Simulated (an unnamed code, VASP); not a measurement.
# HgS (Metacinnabar) in two plane-wave programs

Aim: how closely do two programs agree when they are given the same cell, functional and k mesh?

Method: plane waves, with VASP 6.6.1 beside it; zone-centre phonons at PBEsol, in the unnamed code.

### 1. Starting point

The structure is cubic, space group F-43m (No. 216). Conventional cell: a = 5.946 Å, b = 5.946 Å, c = 5.946 Å, α = 90.00°, β = 90.00°, γ = 90.00°. Hg has 4 S at 2.57 Å nearest. Nearest to S lie 4 Hg at 2.57 Å. Farther neighbours and most contacts between anions are not listed.

### 2. The unnamed code: zone-centre phonons, PBEsol

The unnamed code runs on its default PAW (the set named soft_2) files.

Second derivatives magnify differences that forces hide, and they need a tight electronic threshold.

Input file input.yaml:

```yaml
crystal:
  lattice:
    - [0.0, 2.9730614295, 2.9730614295]
    - [2.9730614295, 0.0, 2.9730614295]
    - [2.9730614295, 2.9730614295, 0.0]
  atoms:
    - { symbol: Hg, position: [0.0, 0.0, 0.0] }
    - { symbol: S, position: [0.75, 0.75, 0.75] }
hamiltonian:
  xc: pbesol
  pseudopotentials: { kind: paw }
kpoints:
  mp_grid: { grid: [12, 12, 12] }
scf:
  occupations: { method: gaussian, width: 0.05 }
phonons:
  method: dfpt
  qpoints: [[0, 0, 0]]
```

The run is started by

```sh
> dft run input.yaml --threads 4 --pin off --max-ram 9216MiB --backend cpu --events-out ev --progress --plain --runs-dir out
```

Numbers of over 12 decimals in the logs are rounded to 6 here.

What it wrote:

```text
zone centre: on kpoints.mp_grid the ground state, and the responses unless they are solved on pairs of k-points, stand on 163 of the mesh's 1728 k-points, reduced under 8 symmetry operations, with k and −k counted as one. Each operation leaves every solved displacement unchanged or reverses it
Engine: dft, aarch64-unknown-linux-gnu
Pseudopotentials: kind: paw
Pseudopotential: Hg, paw, valence charge 20, recommended cutoff 420 eV (normal), Hg.paw
Pseudopotential: S, paw, valence charge 6, recommended cutoff 420 eV (normal), S.paw
Functional definition: PBEsol
  exchange = pbesol_x
  correlation = pbesol_c
Crystal: 2 atoms, lattice volume = 52.558 Å³
Basis set: ecut = 420 eV, 965 PW (Γ), exchange–correlation on 60×60×60 points (8 copies of the dense FFT grid, shifted against one another)
Bands: 17, of which v1, the nominal top of the filled ones, is band 13 counted from 1 (12 counted from 0)
Symmetry: 24 space group operations
k-points: 163 of 1728 (irreducible under 8 space group operations, time reversal used)
Non-local potential: Hg, projectors of the file, l = 0: 3, l = 1: 2, l = 2: 2, l = 3: 1
Non-local potential: S, projectors of the file, l = 0: 2, l = 1: 2, l = 2: 2
PAW form: soft (Blöchl's): semilocal exchange-correlation on the pseudo side does not see the compensation charge
PAW frozen core: Hg, regenerated for the run's functional, and the local potential with it (the file was generated under x = pbe(κ = 0.804, μ = 0.219515), c = pbe(β = 0.066725))
PAW frozen core: S, regenerated for the run's functional, and the local potential with it (the file was generated under x = pbe(κ = 0.804, μ = 0.219515), c = pbe(β = 0.066725))
PAW one-centre angular grid: Hg, 590 points (default); XC on 64 Gauss nodes
PAW one-centre angular grid: S, 110 points (default); XC on 64 Gauss nodes
Initial density: superposition of atomic densities (neutral atoms: chi_scale 0, normalization atom), corrected by the library's trained network
Initial wavefunctions: pseudopotential atomic-orbital guess
Functional: x = pbesol(κ = 0.804, μ = 0.123457), c = pbesol(β = 0.046)
SCF iter   1: F=—  HF=-14553.270833 eV  |F-HF|=—  |Δ(HF+E_count)|=         —  Δρ=4.73e-3  dr2=1.93e-2  ethr=1.77e-3  ⟨swp⟩=5.7  Hψ=13631  notcnv=0
preconditioner: auto → none  [insulator: Δε(μ)=0.406 eV  Ē_g=11.157 eV  σ=0.050 eV  W_gap=0.71  n_scr=14 (ndim 8)  ℏωp=21.7 eV  f_vac=0.141  D(μ)=0.05/eV (n_scr^D=0)  ε∞_Penn≈4.8]
SCF iter   2: F=—  HF=-14553.265747 eV  |F-HF|=—  |Δ(HF+E_count)|=   5.09e-3  Δρ=1.39e-3  dr2=1.16e-3  ethr=7.43e-5  ⟨swp⟩=2.0  Hψ=6084  notcnv=0
SCF iter   3: F=—  HF=-14553.265487 eV  |F-HF|=—  |Δ(HF+E_count)|=   2.60e-4  Δρ=6.10e-4  dr2=1.19e-4  ethr=4.47e-6  ⟨swp⟩=2.1  Hψ=4052  notcnv=0
SCF iter   4: F=—  HF=-14553.265495 eV  |F-HF|=—  |Δ(HF+E_count)|=   8.37e-6  Δρ=2.56e-4  dr2=1.85e-5  ethr=4.59e-7  ⟨swp⟩=2.8  Hψ=4420  notcnv=0
SCF iter   5: F=—  HF=-14553.265504 eV  |F-HF|=—  |Δ(HF+E_count)|=   8.30e-6  Δρ=2.42e-5  dr2=1.66e-7  ethr=7.11e-8  ⟨swp⟩=2.7  Hψ=4058  notcnv=0
SCF iter   6: F=—  HF=-14553.265498 eV  |F-HF|=—  |Δ(HF+E_count)|=   5.13e-6  Δρ=3.10e-6  dr2=2.73e-9  ethr=6.37e-10  ⟨swp⟩=2.0  Hψ=4110  notcnv=0
SCF iter   7: F=—  HF=-14553.265498 eV  |F-HF|=—  |Δ(HF+E_count)|=   8.35e-9  Δρ=1.76e-7  dr2=1.68e-11  ethr=1.05e-11  ⟨swp⟩=2.0  Hψ=4256  notcnv=0
SCF iter   8: F=-14553.265498 eV  HF=-14553.265498 eV  |F-HF|=5.46e-12  |Δ(HF+E_count)|=  5.09e-11  Δρ=4.09e-8  dr2=6.84e-13  ethr=1.00e-12  ⟨swp⟩=6.0  Hψ=11563  notcnv=0
SCF 1 converged in 8 iterations: F = -14553.265498 eV  dr2 = 6.84e-13
  greatest PAW one-centre occupation: 1.000 electrons in one spin orbital (limit 2), on the Hg atom at site 0 (counted from 0), in its partial waves of l = 0
DFPT response loops at Γ: preconditioner auto → Kerker (q_TF=auto, 2.426 Å⁻¹) (partly filled bands, converged f_vac=0.127); β = 1.00, the filter's whole step (`scf.mixing.beta` (0.50) is not read by the response loops under this deck's `scf.mixing.preconditioner`; to damp them name `kerker` or `kerker_dos`, under which they read `scf.mixing.beta`, and type it under 1.00, their step now; both keys bind the ground state too); Broyden in place of MSR1
SCF converged after 8 iterations
Free energy (F): -14553.265498 eV
Harris-Foulkes:  -14553.265498 eV  (|F-HF|=5.46e-12)
Internal energy: -14553.265441 eV  (E = F + TS)
E sigma→0 (E₀):  -14553.265470 eV
Entropy (-TS):   -0.000058 eV (-0.029 meV/atom)
Fermi energy:    7.465171 eV
--- Per-component energies (eV) ---
  E_band       = -511.475982
  E_kinetic    = 707.750670
  E_local      = -3500.728473  (includes V_loc(G=0)·N_el)
  E_nonlocal   = 105.642598
  E_hartree    = 1485.020705
  E_xc         = -313.458876
  E_vxc        = -346.957070  (∫ρ·V_xc dr)
  E_paw        = -10384.363571  (= ΣΔE_a)
  E_vpaw       = -447.225973  (= ΣTr[D̂ρ^β])
  E_aug_tail   = 0.000903  (compensation charges beyond the density's cutoff)
  E_ewald      = -2653.519998
  E_core_change = 0.390601  (= ΣΔE_core)
  E_smearing   = -0.000058  (= −TS)
  E_closure    = -0.000000  (closes the sum)
  Σ components = -14553.265498   (vs F -14553.265498, Δ=0.00e0)
--- Band table (eV; the first three rows and the last of 163) ---
  k-point 0: bands = [... 9 lower, 1.4438, 6.8373, 7.4452, 7.4452, 7.4452, 13.4203, 13.4203, 13.4203]
  k-point 1: bands = [... 9 lower, 1.4424, 6.3085, 7.3805, 7.3805, 7.8757, 13.1825, 13.5124, 13.5124]
  k-point 2: bands = [... 9 lower, 1.4416, 5.4727, 7.2084, 7.2084, 8.3924, 12.8769, 13.7382, 13.7382]
  k-point 162: bands = [... 9 lower, 2.1341, 2.5018, 4.8355, 5.2563, 11.0913, 12.6637, 14.0368, 15.1944]
--- Phonons (Γ-DFPT): 2 representative perturbations + reference, on 163 of 1728 k-points (Σ response iterations 6) ---
  k mesh reduced under 8 symmetry operations, with k and −k counted as one. Each operation leaves every solved displacement unchanged or reverses it
  ASR residual: 3.091e-5 → 0.000e0 eV/Å²; symmetrization residual: 2.656e-6 eV/Å²
  ASR residual per site (eV/Å²): 3.09e-5 2.95e-6
  Γ frequencies (cm⁻¹): 0.00 0.00 0.00 154.31 154.31 154.31
  non-analytic LO–TO correction: not included (Born effective charges unavailable; polar crystals: no LO–TO splitting at Γ)
--- Phonons (arbitrary-q DFPT): 1 explicit q-point ---
  q = [0, 0, 0] (of the zone-centre solve; hermiticity 2.20e-6, symmetrization 3.10e-13): -0.00 0.00 0.00 154.31 154.31 154.31
  sum rule: each row above includes the acoustic sum rule's correction from the zone centre's row sums; it moved no ω² by more than (0.20 cm⁻¹)²
```

Run time: 11 s. Hardware: 4 threads of Arm Neoverse V1, shared host; peak memory 0.65 GiB.

In the SCF lines HF is the Harris–Foulkes energy and dr2 the Hartree energy of the density residual, in eV; the loop may stop once dr2 is under the threshold and the program's other checks hold. Hψ counts applications of the Hamiltonian.

### 3. VASP: zone-centre phonons, PBEsol

The same cell, functional, mesh and smearing now go to VASP, with its own data sets and cutoff.

Lines of VASP's logs that name or quote its potential files are left out.

Input file INCAR:

```
SYSTEM = HgS
PREC = Accurate
ENCUT = 500
EDIFF = 1E-08
NELM = 100
ISMEAR = 0
SIGMA = 0.05
LREAL = .FALSE.
ALGO = Normal
GGA = PS
NBANDS = 15
LORBIT = 11
LWAVE = .FALSE.
LCHARG = .FALSE.
KPAR = 4
IBRION = 8
ISIF = 2
```

Input file POSCAR:

```
HgS
1.0
    0.0000000000      2.9730614295      2.9730614295
    2.9730614295      0.0000000000      2.9730614295
    2.9730614295      2.9730614295      0.0000000000
Hg S
1 1
Direct
    0.0000000000      0.0000000000      0.0000000000
    0.7500000000      0.7500000000      0.7500000000
```

Input file KPOINTS:

```
Automatic mesh
0
Gamma
12 12 12
0 0 0
```

The projector-augmented-wave data sets are Hg and S (PBE family, release 64).

The run is started by

```sh
> mpirun -np 4 vasp_std
```

What it wrote:

```text
[banner, memory and clock lines left out]
running    4 mpi-ranks, on    1 nodes
 distrk:  each k-point on    1 cores,    4 groups
 distr:  one band on    1 cores,    1 groups

 POSCAR found type information on POSCAR HgS
 POSCAR found :  2 types and       2 ions
|                                                                             |
|               ----> ADVICE to this user running VASP <----                  |
|                                                                             |
|     You enforced a specific xc type in the INCAR file but a different       |
|     [... a line on the potential file left out ...]
|     I HOPE YOU KNOW WHAT YOU ARE DOING!                                     |
|                                                                             |

 LDA part: xc-table for (Slater+PW92), standard interpolation
 POSCAR, INCAR and KPOINTS ok, starting setup
 FFT: planning ... GRIDC
 FFT: planning ... GRID_SOFT
 FFT: planning ... GRID
 WAVECAR not read
 entering main loop
       N       E                     dE             d eps       ncg     rms          rms(c)
DAV:   1     0.110712757737E+03    0.11071E+03   -0.84728E+03  2168   0.104E+03
DAV:   2    -0.127932651580E+01   -0.11199E+03   -0.10492E+03  2517   0.253E+02
DAV:   3    -0.565000888485E+01   -0.43707E+01   -0.43547E+01  2734   0.516E+01
DAV:   4    -0.567969473199E+01   -0.29686E-01   -0.29681E-01  2650   0.434E+00
DAV:   5    -0.568011266569E+01   -0.41793E-03   -0.41793E-03  2881   0.503E-01    0.934E+00
DAV:   6    -0.528390373918E+01    0.39621E+00   -0.71521E-01  3222   0.128E+01    0.728E+00
DAV:   7    -0.527406288500E+01    0.98409E-02   -0.14527E-01  2545   0.288E+00    0.330E+00
DAV:   8    -0.527051427899E+01    0.35486E-02   -0.16362E-02  2657   0.165E+00    0.206E-01
DAV:   9    -0.527013654619E+01    0.37773E-03   -0.17922E-03  2748   0.664E-01    0.546E-02
DAV:  10    -0.527016055789E+01   -0.24012E-04   -0.18866E-04  2580   0.126E-01    0.636E-02
DAV:  11    -0.527016456101E+01   -0.40031E-05   -0.76960E-06  2874   0.222E-02    0.467E-02
DAV:  12    -0.527017036951E+01   -0.58085E-05   -0.14562E-05  2440   0.488E-02    0.237E-02
DAV:  13    -0.527017021608E+01    0.15342E-06   -0.17934E-06  2783   0.109E-02    0.789E-03
DAV:  14    -0.527017023097E+01   -0.14881E-07   -0.10280E-07  2538   0.330E-03    0.139E-03
DAV:  15    -0.527017021980E+01    0.11164E-07   -0.59833E-08  2573   0.257E-03    0.305E-03
DAV:  16    -0.527017022429E+01   -0.44856E-08   -0.44598E-09  1731   0.686E-04
   1 F= -.52701702E+01 E0= -.52701414E+01  d E =-.576031E-04
 Linear response reoptimize wavefunctions to high precision
DAV:   1    -0.527017023267E+01   -0.83799E-08   -0.15725E-09  2144   0.585E-04
DAV:   2    -0.527017023275E+01   -0.80036E-10   -0.28749E-10  1339   0.131E-04
 Linear response DOF=           2
 Linear response progress:
  Degree of freedom:   1/  2
       N       E                     dE             d eps       ncg     rms          rms(c)
RMM:   1    -0.379642476963E+00   -0.37964E+00   -0.15336E-01 13518   0.281E+00
RMM:   2    -0.377502132074E+00    0.21403E-02   -0.20326E-03 12892   0.333E-01    0.156E-01
RMM:   3    -0.376983240286E+00    0.51889E-03   -0.56902E-05 14537   0.492E-02    0.959E-02
RMM:   4    -0.376399841190E+00    0.58340E-03   -0.47972E-05 13892   0.431E-02    0.116E-02
RMM:   5    -0.376387802709E+00    0.12038E-04   -0.16404E-06 14677   0.848E-03    0.169E-03
RMM:   6    -0.376390245973E+00   -0.24433E-05   -0.72729E-08 14657   0.168E-03    0.556E-04
RMM:   7    -0.376389789081E+00    0.45689E-06   -0.27031E-08 14319   0.812E-04    0.119E-04
RMM:   8    -0.376390262359E+00   -0.47328E-06   -0.53580E-09 15016   0.237E-04    0.644E-05
RMM:   9    -0.376390320893E+00   -0.58534E-07   -0.42226E-09 13929   0.128E-04    0.129E-05
RMM:  10    -0.376390305110E+00    0.15784E-07   -0.27025E-09 15565   0.466E-05    0.494E-06
RMM:  11    -0.376390308003E+00   -0.28936E-08   -0.62783E-09 15505   0.287E-05    0.119E-06
 first order change of Fermi-energy  -0.12244E-03
 force on displaced ion       1 direction 1 :  -2.559   0.000   0.000
 Linear response progress:
  Degree of freedom:   2/  2
       N       E                     dE             d eps       ncg     rms          rms(c)
RMM:   1    -0.105885136988E+00   -0.10589E+00    0.28934E-02 20969   0.191E+00
RMM:   2    -0.105309672403E+00    0.57546E-03   -0.17282E-03 12913   0.328E-01    0.182E-01
RMM:   3    -0.105372335478E+00   -0.62663E-04   -0.62102E-05 13453   0.553E-02    0.102E-01
RMM:   4    -0.105577802838E+00   -0.20547E-03   -0.39526E-05 13667   0.412E-02    0.120E-02
RMM:   5    -0.105586929055E+00   -0.91262E-05   -0.11499E-06 13876   0.698E-03    0.419E-03
RMM:   6    -0.105584941235E+00    0.19878E-05   -0.10589E-07 13935   0.227E-03    0.136E-03
RMM:   7    -0.105589043159E+00   -0.41019E-05   -0.38817E-08 13843   0.952E-04    0.217E-04
RMM:   8    -0.105589084174E+00   -0.41015E-07    0.52080E-10 14177   0.246E-04    0.514E-05
RMM:   9    -0.105588886264E+00    0.19791E-06   -0.23196E-09 13512   0.110E-04    0.198E-05
RMM:  10    -0.105589011516E+00   -0.12525E-06    0.11198E-08 14660   0.428E-05    0.488E-06
RMM:  11    -0.105588982450E+00    0.29066E-07    0.25767E-08 14109   0.215E-05    0.422E-06
RMM:  12    -0.105588974700E+00    0.77500E-08    0.17764E-08 12669   0.199E-05    0.279E-07
 first order change of Fermi-energy   0.33689E-03
 force on displaced ion       2 direction 1 :  -2.561   0.000   0.000
 Linear response finished
```

From OUTCAR (step 3):

```text
ion  position               nearest neighbor table
   1  0.000  0.000  0.000-   2 2.57   2 2.57   2 2.57   2 2.57
   2  0.750  0.750  0.750-   1 2.57   1 2.57   1 2.57   1 2.57

  LATTYP: Found a face centered cubic cell.
 ALAT       =     5.9461228590

 Subroutine GETGRP returns: Found 24 space group operations
 (whereof 24 operations were pure point group operations)

The static configuration has the point symmetry T_d .

 Found     72 irreducible k-points:

   k-points           NKPTS =     72   k-points in BZ     NKDIM =     72   number of bands    NBANDS=     15

   dimension x,y,z NGX =    32 NGY =   32 NGZ =   32
   dimension x,y,z NGXF=    64 NGYF=   64 NGZF=   64

   ENCUT  =  500.0 eV  36.75 Ry    6.06 a.u.   7.67  7.67  7.67*2*pi/ulx,y,z

   NELECT =      18.0000    total number of electrons

 k-points in reciprocal lattice and weights: Automatic mesh
   0.00000000  0.00000000  0.00000000       0.001
   0.08333333  0.00000000  0.00000000       0.005
   0.16666667  0.00000000  0.00000000       0.005
   0.25000000  0.00000000  0.00000000       0.005
   0.33333333  0.00000000  0.00000000       0.005
   0.41666667  0.00000000  0.00000000       0.005
   0.50000000  0.00000000  0.00000000       0.002
   0.08333333  0.08333333  0.00000000       0.003
   0.16666667  0.08333333  0.00000000       0.014
[...]
-0.33333333  0.50000000  0.16666667       0.007
  -0.25000000  0.50000000  0.25000000       0.003

 average (electrostatic) potential at core
       1 -40.8646       2 -89.7397

  Total       -0.5432331     -0.5432331     -0.5432331     -0.0000000      0.0000000     -0.0000000
  in kB      -16.5598015    -16.5598015    -16.5598015     -0.0000000      0.0000000     -0.0000000
  external PRESSURE =     -16.5598015 kB  Pullay stress =       0.0000000 kB

  energy-cutoff  :      500.00
  volume of cell :       52.56
      direct lattice vectors                 reciprocal lattice vectors
     0.000000000  2.973061429  2.973061429    -0.168176814  0.168176814  0.168176814
     2.973061429  0.000000000  2.973061429     0.168176814 -0.168176814  0.168176814
     2.973061429  2.973061429  0.000000000     0.168176814  0.168176814 -0.168176814

 POSITION                                       TOTAL-FORCE (eV/Angst)
 -----------------------------------------------------------------------------------
      0.00000      0.00000      0.00000         0.000000     -0.000000     -0.000000
      4.45959      4.45959      4.45959        -0.000000      0.000000      0.000000
 -----------------------------------------------------------------------------------
    total drift:                                0.000000      0.000000      0.000000

 Eigenvectors and eigenvalues of the dynamical matrix
 ----------------------------------------------------

   1 f  =    4.757657 THz    29.893239 2PiTHz  158.698348 cm-1    19.676079 meV
             X         Y         Z           dx          dy          dz
      0.000000  0.000000  0.000000     0.371127   -0.000000   -0.000000
      4.459592  4.459592  4.459592    -0.928582   -0.000000   -0.000000

   2 f  =    4.757657 THz    29.893239 2PiTHz  158.698348 cm-1    19.676079 meV
             X         Y         Z           dx          dy          dz
      0.000000  0.000000  0.000000     0.000000    0.371127    0.000000
      4.459592  4.459592  4.459592     0.000000   -0.928582    0.000000

   3 f  =    4.757657 THz    29.893239 2PiTHz  158.698348 cm-1    19.676079 meV
             X         Y         Z           dx          dy          dz
      0.000000  0.000000  0.000000     0.000000    0.000000   -0.371127
      4.459592  4.459592  4.459592     0.000000    0.000000    0.928582

   4 f/i=    0.000622 THz     0.003911 2PiTHz    0.020762 cm-1     0.002574 meV
             X         Y         Z           dx          dy          dz
      0.000000  0.000000  0.000000    -0.101056   -0.401471    0.831188
      4.459592  4.459592  4.459592    -0.040389   -0.160456    0.332202

   5 f/i=    0.000622 THz     0.003911 2PiTHz    0.020762 cm-1     0.002574 meV
             X         Y         Z           dx          dy          dz
      0.000000  0.000000  0.000000     0.843656    0.299123    0.247051
      4.459592  4.459592  4.459592     0.337185    0.119551    0.098739

   6 f/i=    0.000622 THz     0.003911 2PiTHz    0.020762 cm-1     0.002574 meV
             X         Y         Z           dx          dy          dz
      0.000000  0.000000  0.000000     0.374562   -0.782055   -0.332200
      4.459592  4.459592  4.459592     0.149702   -0.312565   -0.132771

 ELASTIC MODULI CONTR FROM IONIC RELAXATION (kBar)
 Direction    XX          YY          ZZ          XY          YZ          ZX
 --------------------------------------------------------------------------------
 XX          -0.0000     -0.0000     -0.0000     -0.0000      0.0000     -0.0000
 YY          -0.0000     -0.0000     -0.0000     -0.0000     -0.0000     -0.0000
 ZZ          -0.0000     -0.0000     -0.0000      0.0000     -0.0000     -0.0000
 XY          -0.0000     -0.0000      0.0000   -158.8576      0.0000      0.0000
 YZ           0.0000     -0.0000     -0.0000      0.0000   -158.8576      0.0000
 ZX          -0.0000     -0.0000     -0.0000      0.0000      0.0000   -158.8576
 --------------------------------------------------------------------------------
```

### 4. Side by side

Known differences besides the PAW data sets themselves: the data sets hold 26 valence electrons in the unnamed code (default PAW (the set named soft_2) files) and 18 in VASP; the cutoff is 420 eV in the unnamed code and 500 eV in VASP; the unnamed code makes its cores anew for this functional, VASP keeps those of its PBE data sets; VASP leaves aspherical gradient terms in its spheres out (LASPH is not set), the unnamed code keeps them. Total energies have different zeros and are not compared.

Both answers:

| quantity | unnamed code | VASP | difference |
| --- | --- | --- | --- |
| mode 4 to 6 (cm⁻¹) | 154.3 | 158.7 | -2.77 % |

### 5. What came out

- difference in mode 4 to 6 (zone-centre phonons, PBEsol): -2.8 %

In words: The difference in mode 4 to 6 is -2.8 % (zone-centre phonons, PBEsol), within the 3 % picked in this series as the mark of a large difference. Differences of this kind measure data sets and numerical settings, not the functional's error against experiment.

[Lines on the potential files, build, host, timing and source positions are cut from VASP's logs without a mark.]

[Logs are printed without paths, hosts, clocks, repeated set-up lines and the standing remarks that a program may print on its own settings, such as how far it seeks lower states.]

[Hosts, paths, dates, database ids (printed as entryN), source tags and the programs' standing remarks are cut or masked in the printed files.]
